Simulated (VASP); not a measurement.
# NaLi3 (I4/mmm) in VASP: notebook

One crystal, NaLi3, is run at these levels: r2SCAN+D3(BJ); tasks: single point.

Program: VASP 6.6.1. These are calculated values, not measurements. Logs are shortened: lines on timing, memory, paths and dates and some standing lists are left out, and cuts for length are marked.

### Step 1. The structure

It takes space group I4/mmm (No. 139, tetragonal). Conventional cell: a = 4.632 Å, b = 4.632 Å, c = 9.296 Å, α = 90.00°, β = 90.00°, γ = 90.00°. Around Na (site symmetry 4/mmm) lie 12 Li at 3.28 Å. Around Li (site symmetry -4m2) lie 8 Li at 3.28 Å and 4 Na at 3.28 Å. Li (site symmetry 4/mmm) has 4 Na at 3.28 Å and 8 Li at 3.28 Å as nearest neighbours.

The cell comes from a database or a generator and needn't be the stable form of this composition.

### Step 2. Single point, r2SCAN+D3(BJ)

POSCAR reads:

```
NaLi3
1.0
   -2.3158326200      2.3158326200      4.6481579000
    2.3158326200     -2.3158326200      4.6481579000
    2.3158326200      2.3158326200     -4.6481579000
Na Li
1 3
Direct
    0.0000000000      0.0000000000      0.0000000000
    0.7500000000      0.2500000000      0.5000000000
    0.2500000000      0.7500000000      0.5000000000
    0.5000000000      0.5000000000      0.0000000000
```

INCAR.step1 reads:

```
PREC     = Accurate       # precision mode
ENCUT    = 520            # plane-wave cutoff, eV
ISMEAR   = -1             # smearing method
SIGMA    = 0.1            # smearing width, eV
LREAL    = F              # projectors in reciprocal space
LASPH    = T              # aspherical terms in the spheres
NELM     = 80             # most SCF steps
NBANDS   = 16             # bands
GGA      = PE             # functional
ALGO     = Normal         # electronic algorithm
EDIFF    = 1E-4           # SCF threshold, eV
LWAVE    = T              # write WAVECAR
LCHARG   = F              # write CHGCAR
```

INCAR.step2 reads:

```
PREC     = Accurate       # precision mode
ENCUT    = 520            # plane-wave cutoff, eV
EDIFF    = 1E-6           # SCF threshold, eV
ISMEAR   = -1             # smearing method
SIGMA    = 0.1            # smearing width, eV
LREAL    = F              # projectors in reciprocal space
LASPH    = T              # aspherical terms in the spheres
NELM     = 80             # most SCF steps
ALGO     = Normal         # electronic algorithm
ISIF     = 2              # what is computed and relaxed
LWAVE    = F              # write WAVECAR
LCHARG   = F              # write CHGCAR
METAGGA  = R2SCAN         # meta-GGA
LMIXTAU  = T            
IVDW     = 12             # dispersion correction
VDW_S6   = 1.0          
VDW_S8   = 0.78981345   
VDW_A1   = 0.49484001   
VDW_A2   = 5.73083694   
NBANDS   = 16             # bands
ISTART   = 1
```

KPOINTS reads:

```
regular mesh
0
Gamma
  2 2 2
```

Potentials or basis: VASP PAW PBE potentials, release 64 (Na_pv, Li_sv).

Launch:

```console
cat potpaw_PBE.64/Na_pv/POTCAR potpaw_PBE.64/Li_sv/POTCAR > POTCAR
cp INCAR.step1 INCAR
mpirun -np 1 vasp_std > vasp.out
cp INCAR.step2 INCAR
mpirun -np 1 vasp_std > vasp.out
```

OUTCAR:

```text
PREC = Accurate
   ENCUT = 520
   EDIFF = 1E-6
   ISMEAR = -1
   LREAL = F
   LASPH = T
   NELM = 80
   ISIF = 2
   METAGGA = R2SCAN
   IVDW = 12
   ISTART = 1
 IVDW          = 12

 ion  position               nearest neighbor table
   1  0.000  0.000  0.000-
   2  0.750  0.250  0.500-
   3  0.250  0.750  0.500-
   4  0.500  0.500  0.000-

  LATTYP: Found a body centered tetragonal cell.
 ALAT       =     4.6316652400
 C/A-ratio  =     2.0071216978

  Lattice vectors:

 A1 = (  -2.3158326200,   2.3158326200,   4.6481579000)
 A2 = (   2.3158326200,  -2.3158326200,   4.6481579000)
 A3 = (   2.3158326200,   2.3158326200,  -4.6481579000)

Analysis of symmetry for initial positions (statically):
=====================================================================
 Subroutine PRICEL returns:
 Original cell was already a primitive cell.

 Routine SETGRP: Setting up the symmetry group for a
 body centered tetragonal supercell.

 Subroutine GETGRP returns: Found 16 space group operations
 (whereof 16 operations were pure point group operations)
 out of a pool of 16 trial point group operations.

The static configuration has the point symmetry D_4h.

Analysis of symmetry for dynamics (positions and initial velocities):
=====================================================================
 Subroutine PRICEL returns:
 Original cell was already a primitive cell.

 Routine SETGRP: Setting up the symmetry group for a
 body centered tetragonal supercell.

 Subroutine GETGRP returns: Found 16 space group operations
 (whereof 16 operations were pure point group operations)
 out of a pool of 16 trial point group operations.

The dynamic configuration has the point symmetry D_4h.

 Subroutine INISYM returns: Found 16 space group operations
 (whereof 16 operations are pure point group operations),
 and found     1 'primitive' translations

----------------------------------------------------------------------------------------

                                     Primitive cell

  volume of cell :      99.7138

  direct lattice vectors                    reciprocal lattice vectors
    -2.315832620  2.315832620  4.648157900     0.000000000  0.215905068  0.107569495
     2.315832620 -2.315832620  4.648157900     0.215905068  0.000000000  0.107569495
     2.315832620  2.315832620 -4.648157900     0.215905068  0.215905068  0.000000000

  length of vectors
     5.686082422  5.686082422  5.686082422     0.241218148  0.241218148  0.305335876

  position of ions in fractional coordinates (direct lattice)
     0.000000000  0.000000000  0.000000000
     0.750000000  0.250000000  0.500000000
     0.250000000  0.750000000  0.500000000
     0.500000000  0.500000000  0.000000000

  ion indices of the primitive-cell ions
   primitive index   ion index
                 1           1
                 2           2
                 3           3
                 4           4

----------------------------------------------------------------------------------------

 KPOINTS: regular mesh

Automatic generation of k-mesh.
 Grid dimensions read from file:
 generate k-points for:    2    2    2

 Generating k-lattice:

  Cartesian coordinates                     Fractional coordinates (reciprocal lattice)
     0.000000000  0.107952534  0.053784748     0.500000000  0.000000000  0.000000000
     0.107952534  0.000000000  0.053784748     0.000000000  0.500000000  0.000000000
     0.107952534  0.107952534  0.000000000     0.000000000  0.000000000  0.500000000

  Length of vectors
     0.120609074  0.120609074  0.152667938

  Shift w.r.t. Gamma in fractional coordinates (k-lattice)
     0.000000000  0.000000000  0.000000000

 Subroutine IBZKPT returns following result:
 ===========================================

 Found      4 irreducible k-points:

 Following reciprocal coordinates:
            Coordinates               Weight
  0.000000  0.000000  0.000000      1.000000
  0.500000  0.000000 -0.000000      4.000000
  0.500000  0.500000 -0.000000      2.000000
  0.500000  0.500000  0.500000      1.000000
[... 38 lines left out ...]
   LORBIT       =      0    0 simple, 1 ext, 2 COOP (PROOUT), +10 PAW based schemes
   METAGGA = R2SCAN    functional components
   LHFCALC =     F    Hartree Fock is set to
   AEXX    =    0.0000 exact exchange contribution
   IVDW    =    12    specifies the selected vdW correction
   LEPSILON=     F    determine dielectric tensor
   LRPA    =     F    only Hartree local field effects (RPA)
 non-spin polarized calculation
  energy-cutoff  :      520.00
  volume of cell :       99.71
 maximum number of plane-waves:      2706
   NGX = 21   NGY = 21   NGZ = 21

 number of electron      16.0000002 magnetization

 Free energy of the ion-electron system (eV)
  ---------------------------------------------------
  ext. energy  EPLUGINS =         0.00000000
  ---------------------------------------------------
  free energy    TOTEN  =       -10.89041326 eV

  energy without entropy =      -10.83569998  energy(sigma->0) =      -10.86305662

 E-fermi :   0.5440     XC(G=0):  -7.2321

 val. band max:        0.0502188594   @ k =   0.5000   0.5000  -0.0000
 cond. band min:       0.5932314436   @ k =   0.5000   0.5000  -0.0000
 fundamental gap:      0.5430125842
 Fermi energy:         0.5440360889

 k-point     1 :       0.0000    0.0000    0.0000
  band No.  band energies     occupation
      1     -48.0992      2.00000
      2     -48.0758      2.00000
      3     -48.0709      2.00000
      4     -24.9338      2.00000
      5     -24.9337      2.00000
      6     -24.9326      2.00000
[... 8 lines left out ...]
     15       5.1466      0.00000
     16       8.1738      0.00000

 k-point     2 :       0.5000    0.0000   -0.0000
  band No.  band energies     occupation
      1     -48.0986      2.00000
      2     -48.0736      2.00000
      3     -48.0735      2.00000
      4     -24.9358      2.00000
      5     -24.9336      2.00000
      6     -24.9326      2.00000
[... 8 lines left out ...]
     15       7.5361      0.00000
     16       8.8773      0.00000

 k-point     3 :       0.5000    0.5000   -0.0000
  band No.  band energies     occupation
      1     -48.0984      2.00000
      2     -48.0736      2.00000
      3     -48.0735      2.00000
      4     -24.9357      2.00000
      5     -24.9356      2.00000
      6     -24.9324      2.00000
[... 8 lines left out ...]
     15       7.9440      0.00000
     16       8.0909      0.00000

 k-point     4 :       0.5000    0.5000    0.5000
  band No.  band energies     occupation
      1     -48.0986      2.00000
      2     -48.0763      2.00000
      3     -48.0710      2.00000
      4     -24.9338      2.00000
      5     -24.9338      2.00000
      6     -24.9329      2.00000
[... 8 lines left out ...]
     15       8.6823      0.00000
     16       9.4665      0.00000

------------------------ aborting loop because EDIFF is reached ----------------------------------------

 Edisp (eV)   -0.29798

 E8    (eV) :    -0.1023

  FORCE on cell =-STRESS in cart. coord.  units (eV):
  Direction    XX          YY          ZZ          XY          YZ          ZX
  --------------------------------------------------------------------------------------
  -------------------------------------------------------------------------------------
  Total       0.51340     0.51340    -2.39026     0.00000    -0.00000    -0.00000
  in kB       8.24926     8.24926   -38.40612     0.00000    -0.00000    -0.00000
  external pressure =       -7.30 kB  Pullay stress =        0.00 kB

 VOLUME and BASIS-vectors are now :
 -----------------------------------------------------------------------------
  energy-cutoff  :      520.00
  volume of cell :       99.71
      direct lattice vectors                 reciprocal lattice vectors
    -2.315832620  2.315832620  4.648157900     0.000000000  0.215905068  0.107569495
     2.315832620 -2.315832620  4.648157900     0.215905068  0.000000000  0.107569495
     2.315832620  2.315832620 -4.648157900     0.215905068  0.215905068  0.000000000

 POSITION                                       TOTAL-FORCE (eV/Angst)
 -----------------------------------------------------------------------------------
      0.00000      0.00000      0.00000        -0.000000     -0.000000     -0.000000
      0.00000      2.31583      2.32408         0.000000      0.000000     -0.000000
      2.31583      0.00000      2.32408         0.000000     -0.000000      0.000000
      0.00000      0.00000      4.64816        -0.000000     -0.000000     -0.000000
 -----------------------------------------------------------------------------------
    total drift:                               -0.000000     -0.000000      0.000000

  FREE ENERGIE OF THE ION-ELECTRON SYSTEM (eV)
  ---------------------------------------------------
  free  energy   TOTEN  =       -11.1883934459 eV

  energy  without entropy=      -11.1336801716  energy(sigma->0) =      -11.16103681
```

It took 70 s on 1 thread of Intel Xeon 6975P-C, shared host; peak memory 0.27 GiB.

Results:

```
Free energy                : -11.1884 eV
Band gap on the k mesh     : none (metal or under the smearing width)
Dispersion energy per atom : -0.074 eV
```

Caveat: the k mesh is coarse (spacing up to 0.96 Å⁻¹), so the values aren't converged; the cutoff is under 1.25 times the usual one of these potentials, so pressure, stress and relaxed cells hold a basis-set (Pulay) error; three body term missing; the PAW data sets were made with another functional, which shifts forces and pressure a little; pairwise dispersion overbinds metals, which lowers pressure and volume.

### Step 3. Single point, r2SCAN+D3(BJ)

POSCAR is that of step 2.

INCAR.step1 reads:

```
PREC = Accurate
ENCUT = 520
ISMEAR = -1
SIGMA = 0.1
LREAL = F
LASPH = T
NELM = 60
NBANDS = 16
GGA = PE
ALGO = Normal
EDIFF = 1E-4
LWAVE = T
LCHARG = F
```

INCAR.step2 reads:

```
PREC = Accurate
ENCUT = 520
EDIFF = 1E-7
ISMEAR = -1
SIGMA = 0.1
LREAL = F
LASPH = T
NELM = 60
ALGO = Normal
ISIF = 2
LWAVE = F
LCHARG = F
METAGGA = R2SCAN
LMIXTAU = T
IVDW = 12
VDW_S6 = 1.0
VDW_S8 = 0.78981345
VDW_A1 = 0.49484001
VDW_A2 = 5.73083694
NBANDS = 16
ISTART = 1
```

KPOINTS reads:

```
Automatic mesh
0
Gamma
  4 4 4
```

Potentials or basis: VASP PAW PBE potentials, release 64 (Na_pv, Li_sv).

Launch:

```console
cat potpaw_PBE.64/Na_pv/POTCAR potpaw_PBE.64/Li_sv/POTCAR > POTCAR
cp INCAR.step1 INCAR
mpirun -np 1 vasp_std > vasp.out
cp INCAR.step2 INCAR
mpirun -np 1 vasp_std > vasp.out
```

It took 2.7 min on 1 thread of Intel Xeon 6975P-C, shared host; peak memory 0.28 GiB.

The run converged. Its results:

* Free energy: -10.8630 eV
* Band gap on the k mesh: none (metal or under the smearing width)
* Dispersion energy per atom: -0.074 eV

Levels at points of the mesh, in eV from the Fermi level:
```tsv
k point	band 4	band 5	band 6	band 7	band 8	band 9	band 10	band 11	band 12	band 13
(0.00, 0.00, 0.00)	-25.54	-25.54	-25.53	-3.85	1.50	2.98	2.98	3.61	3.76	3.76
(0.50, 0.00, 0.00)	-25.54	-25.54	-25.53	-1.95	-1.78	0.89	1.45	3.41	4.21	5.79
(0.50, 0.50, 0.00)	-25.54	-25.54	-25.53	-0.84	-0.56	-0.03	0.12	2.14	2.38	4.69
(0.50, 0.50, 0.50)	-25.54	-25.54	-25.53	-2.36	-2.17	1.58	1.58	3.75	4.13	7.70
```

Caveat: the k mesh is coarse (spacing up to 0.48 Å⁻¹), so the values aren't converged; the cutoff is under 1.25 times the usual one of these potentials, so pressure, stress and relaxed cells hold a basis-set (Pulay) error; three body term missing; the PAW data sets were made with another functional, which shifts forces and pressure a little; pairwise dispersion overbinds metals, which lowers pressure and volume.

### Step 4. Single point, r2SCAN+D3(BJ)

POSCAR is that of step 3.

INCAR.step1 reads:

```
SYSTEM = NaLi3
PREC     = Accurate       ! precision mode
ENCUT    = 520            ! plane-wave cutoff, eV
ISMEAR   = -1             ! smearing method
SIGMA    = 0.1            ! smearing width, eV
LREAL    = .False.        ! projectors in reciprocal space
LASPH    = .True.         ! aspherical terms in the spheres
NELM     = 60             ! most SCF steps
NBANDS   = 16             ! bands
GGA      = PE             ! functional
ALGO     = Normal         ! electronic algorithm
EDIFF    = 1E-4           ! SCF threshold, eV
LWAVE    = .True.         ! write WAVECAR
LCHARG   = .False.        ! write CHGCAR
```

INCAR.step2 reads:

```
SYSTEM = NaLi3
PREC     = Accurate       ! precision mode
ENCUT    = 520            ! plane-wave cutoff, eV
EDIFF    = 1E-6           ! SCF threshold, eV
ISMEAR   = -1             ! smearing method
SIGMA    = 0.1            ! smearing width, eV
LREAL    = .False.        ! projectors in reciprocal space
LASPH    = .True.         ! aspherical terms in the spheres
NELM     = 60             ! most SCF steps
ALGO     = Normal         ! electronic algorithm
ISIF     = 2              ! what is computed and relaxed
LWAVE    = .False.        ! write WAVECAR
LCHARG   = .False.        ! write CHGCAR
METAGGA  = R2SCAN         ! meta-GGA
LMIXTAU  = .True.       
IVDW     = 12             ! dispersion correction
VDW_S6   = 1.0          
VDW_S8   = 0.78981345   
VDW_A1   = 0.49484001   
VDW_A2   = 5.73083694   
NBANDS   = 16             ! bands
ISTART   = 1
```

KPOINTS reads:

```
regular mesh
0
Gamma
  5 5 5
  0 0 0
```

Launch:

```console
cat potpaw_PBE.64/Na_pv/POTCAR potpaw_PBE.64/Li_sv/POTCAR > POTCAR
cp INCAR.step1 INCAR
mpirun -np 1 vasp_std > vasp.out
cp INCAR.step2 INCAR
mpirun -np 1 vasp_std > vasp.out
```

Run time: 3 min. Hardware: 1 thread of Intel Xeon 6975P-C, shared host; peak memory 0.28 GiB.

Results (log left out):

| Quantity | Value |
| --- | --- |
| Free energy | -10.8934 eV |
| Band gap on the k mesh | none (metal or under the smearing width) |
| Dispersion energy per atom | -0.074 eV |

Levels at points of the mesh, in eV from the Fermi level:
```tsv
k point	band 4	band 5	band 6	band 7	band 8	band 9	band 10	band 11	band 12	band 13
(0.00, 0.00, 0.00)	-25.46	-25.46	-25.45	-3.75	1.59	3.07	3.07	3.70	3.85	3.85
```

Caveat: the k mesh is coarse (spacing up to 0.38 Å⁻¹), so the values aren't converged; the cutoff is under 1.25 times the usual one of these potentials, so pressure, stress and relaxed cells hold a basis-set (Pulay) error; three body term missing; the PAW data sets were made with another functional, which shifts forces and pressure a little; pairwise dispersion overbinds metals, which lowers pressure and volume.

### Step 5. Single point, r2SCAN+D3(BJ)

POSCAR is that of step 4.

INCAR.step1 reads:

```
SYSTEM = NaLi3
ALGO     = Normal         ! electronic algorithm
EDIFF    = 1E-4           ! SCF threshold, eV
ENCUT    = 520            ! plane-wave cutoff, eV
GGA      = PE             ! functional
ISMEAR   = -1             ! smearing method
LASPH    = .TRUE.         ! aspherical terms in the spheres
LCHARG   = .FALSE.        ! write CHGCAR
LREAL    = .FALSE.        ! projectors in reciprocal space
LWAVE    = .TRUE.         ! write WAVECAR
NBANDS   = 16             ! bands
NELM     = 100            ! most SCF steps
PREC     = Accurate       ! precision mode
SIGMA    = 0.1            ! smearing width, eV
```

INCAR.step2 reads:

```
SYSTEM = NaLi3
ALGO     = Normal         ! electronic algorithm
EDIFF    = 1E-7           ! SCF threshold, eV
ENCUT    = 520            ! plane-wave cutoff, eV
ISIF     = 2              ! what is computed and relaxed
ISMEAR   = -1             ! smearing method
ISTART   = 1            
IVDW     = 12             ! dispersion correction
LASPH    = .TRUE.         ! aspherical terms in the spheres
LCHARG   = .TRUE.         ! write CHGCAR
LELF     = .TRUE.         ! ELF
LMIXTAU  = .TRUE.       
LREAL    = .FALSE.        ! projectors in reciprocal space
LVHAR    = .TRUE.       
LWAVE    = .FALSE.        ! write WAVECAR
METAGGA  = R2SCAN         ! meta-GGA
NBANDS   = 16             ! bands
NELM     = 100            ! most SCF steps
PREC     = Accurate       ! precision mode
SIGMA    = 0.1            ! smearing width, eV
VDW_A1   = 0.49484001   
VDW_A2   = 5.73083694   
VDW_S6   = 1.0          
VDW_S8   = 0.78981345
```

KPOINTS reads:

```
k-points
0
G
  7 7 7
  0 0 0
```

Launch:

```console
cat potpaw_PBE.64/Na_pv/POTCAR potpaw_PBE.64/Li_sv/POTCAR > POTCAR
cp INCAR.step1 INCAR
mpirun -np 1 vasp_std > vasp.out
cp INCAR.step2 INCAR
mpirun -np 1 vasp_std > vasp.out
```

Wall time 7.2 min (1 thread of Intel Xeon 6975P-C, shared host); peak memory 0.3 GiB.

It converged, with:

- Free energy: -10.8676 eV
- Band gap on the k mesh: none (metal or under the smearing width)
- Dispersion energy per atom: -0.074 eV

Levels at points of the mesh, in eV from the Fermi level:
```
           k point  band 4  band 5  band 6  band 7  band 8  band 9  band 10  band 11  band 12  band 13
(0.00, 0.00, 0.00)  -25.43  -25.43  -25.42   -3.73    1.62    3.10     3.10     3.73     3.88     3.88
```

Caveat: the cutoff is under 1.25 times the usual one of these potentials, so pressure, stress and relaxed cells hold a basis-set (Pulay) error; three body term missing; the PAW data sets were made with another functional, which shifts forces and pressure a little; pairwise dispersion overbinds metals, which lowers pressure and volume.

### Step 6. Summary

| k mesh | mesh quality | gap on the mesh (eV) |
| --- | --- | --- |
| 2 × 2 × 2 | coarse | none |
| 4 × 4 × 4 | coarse | none |
| 5 × 5 × 5 | coarse | none |
| 7 × 7 × 7 | not flagged | none |

Alike in all rows: task single point; level r2SCAN+D3(BJ); potentials or basis VASP PAW PBE potentials, release 64 (Na_pv, Li_sv); no spin polarisation; cell as given; cutoff (eV) 520; smearing fermi-dirac 0.1 eV.

Caveats: some runs use coarse meshes; the cutoff is under 1.25 times the usual one of these potentials, so pressure, stress and relaxed cells hold a basis-set (Pulay) error; three body term missing; the PAW data sets were made with another functional, which shifts forces and pressure a little; pairwise dispersion overbinds metals, which lowers pressure and volume.

Absolute energies hang on the potentials; compare differences alone.
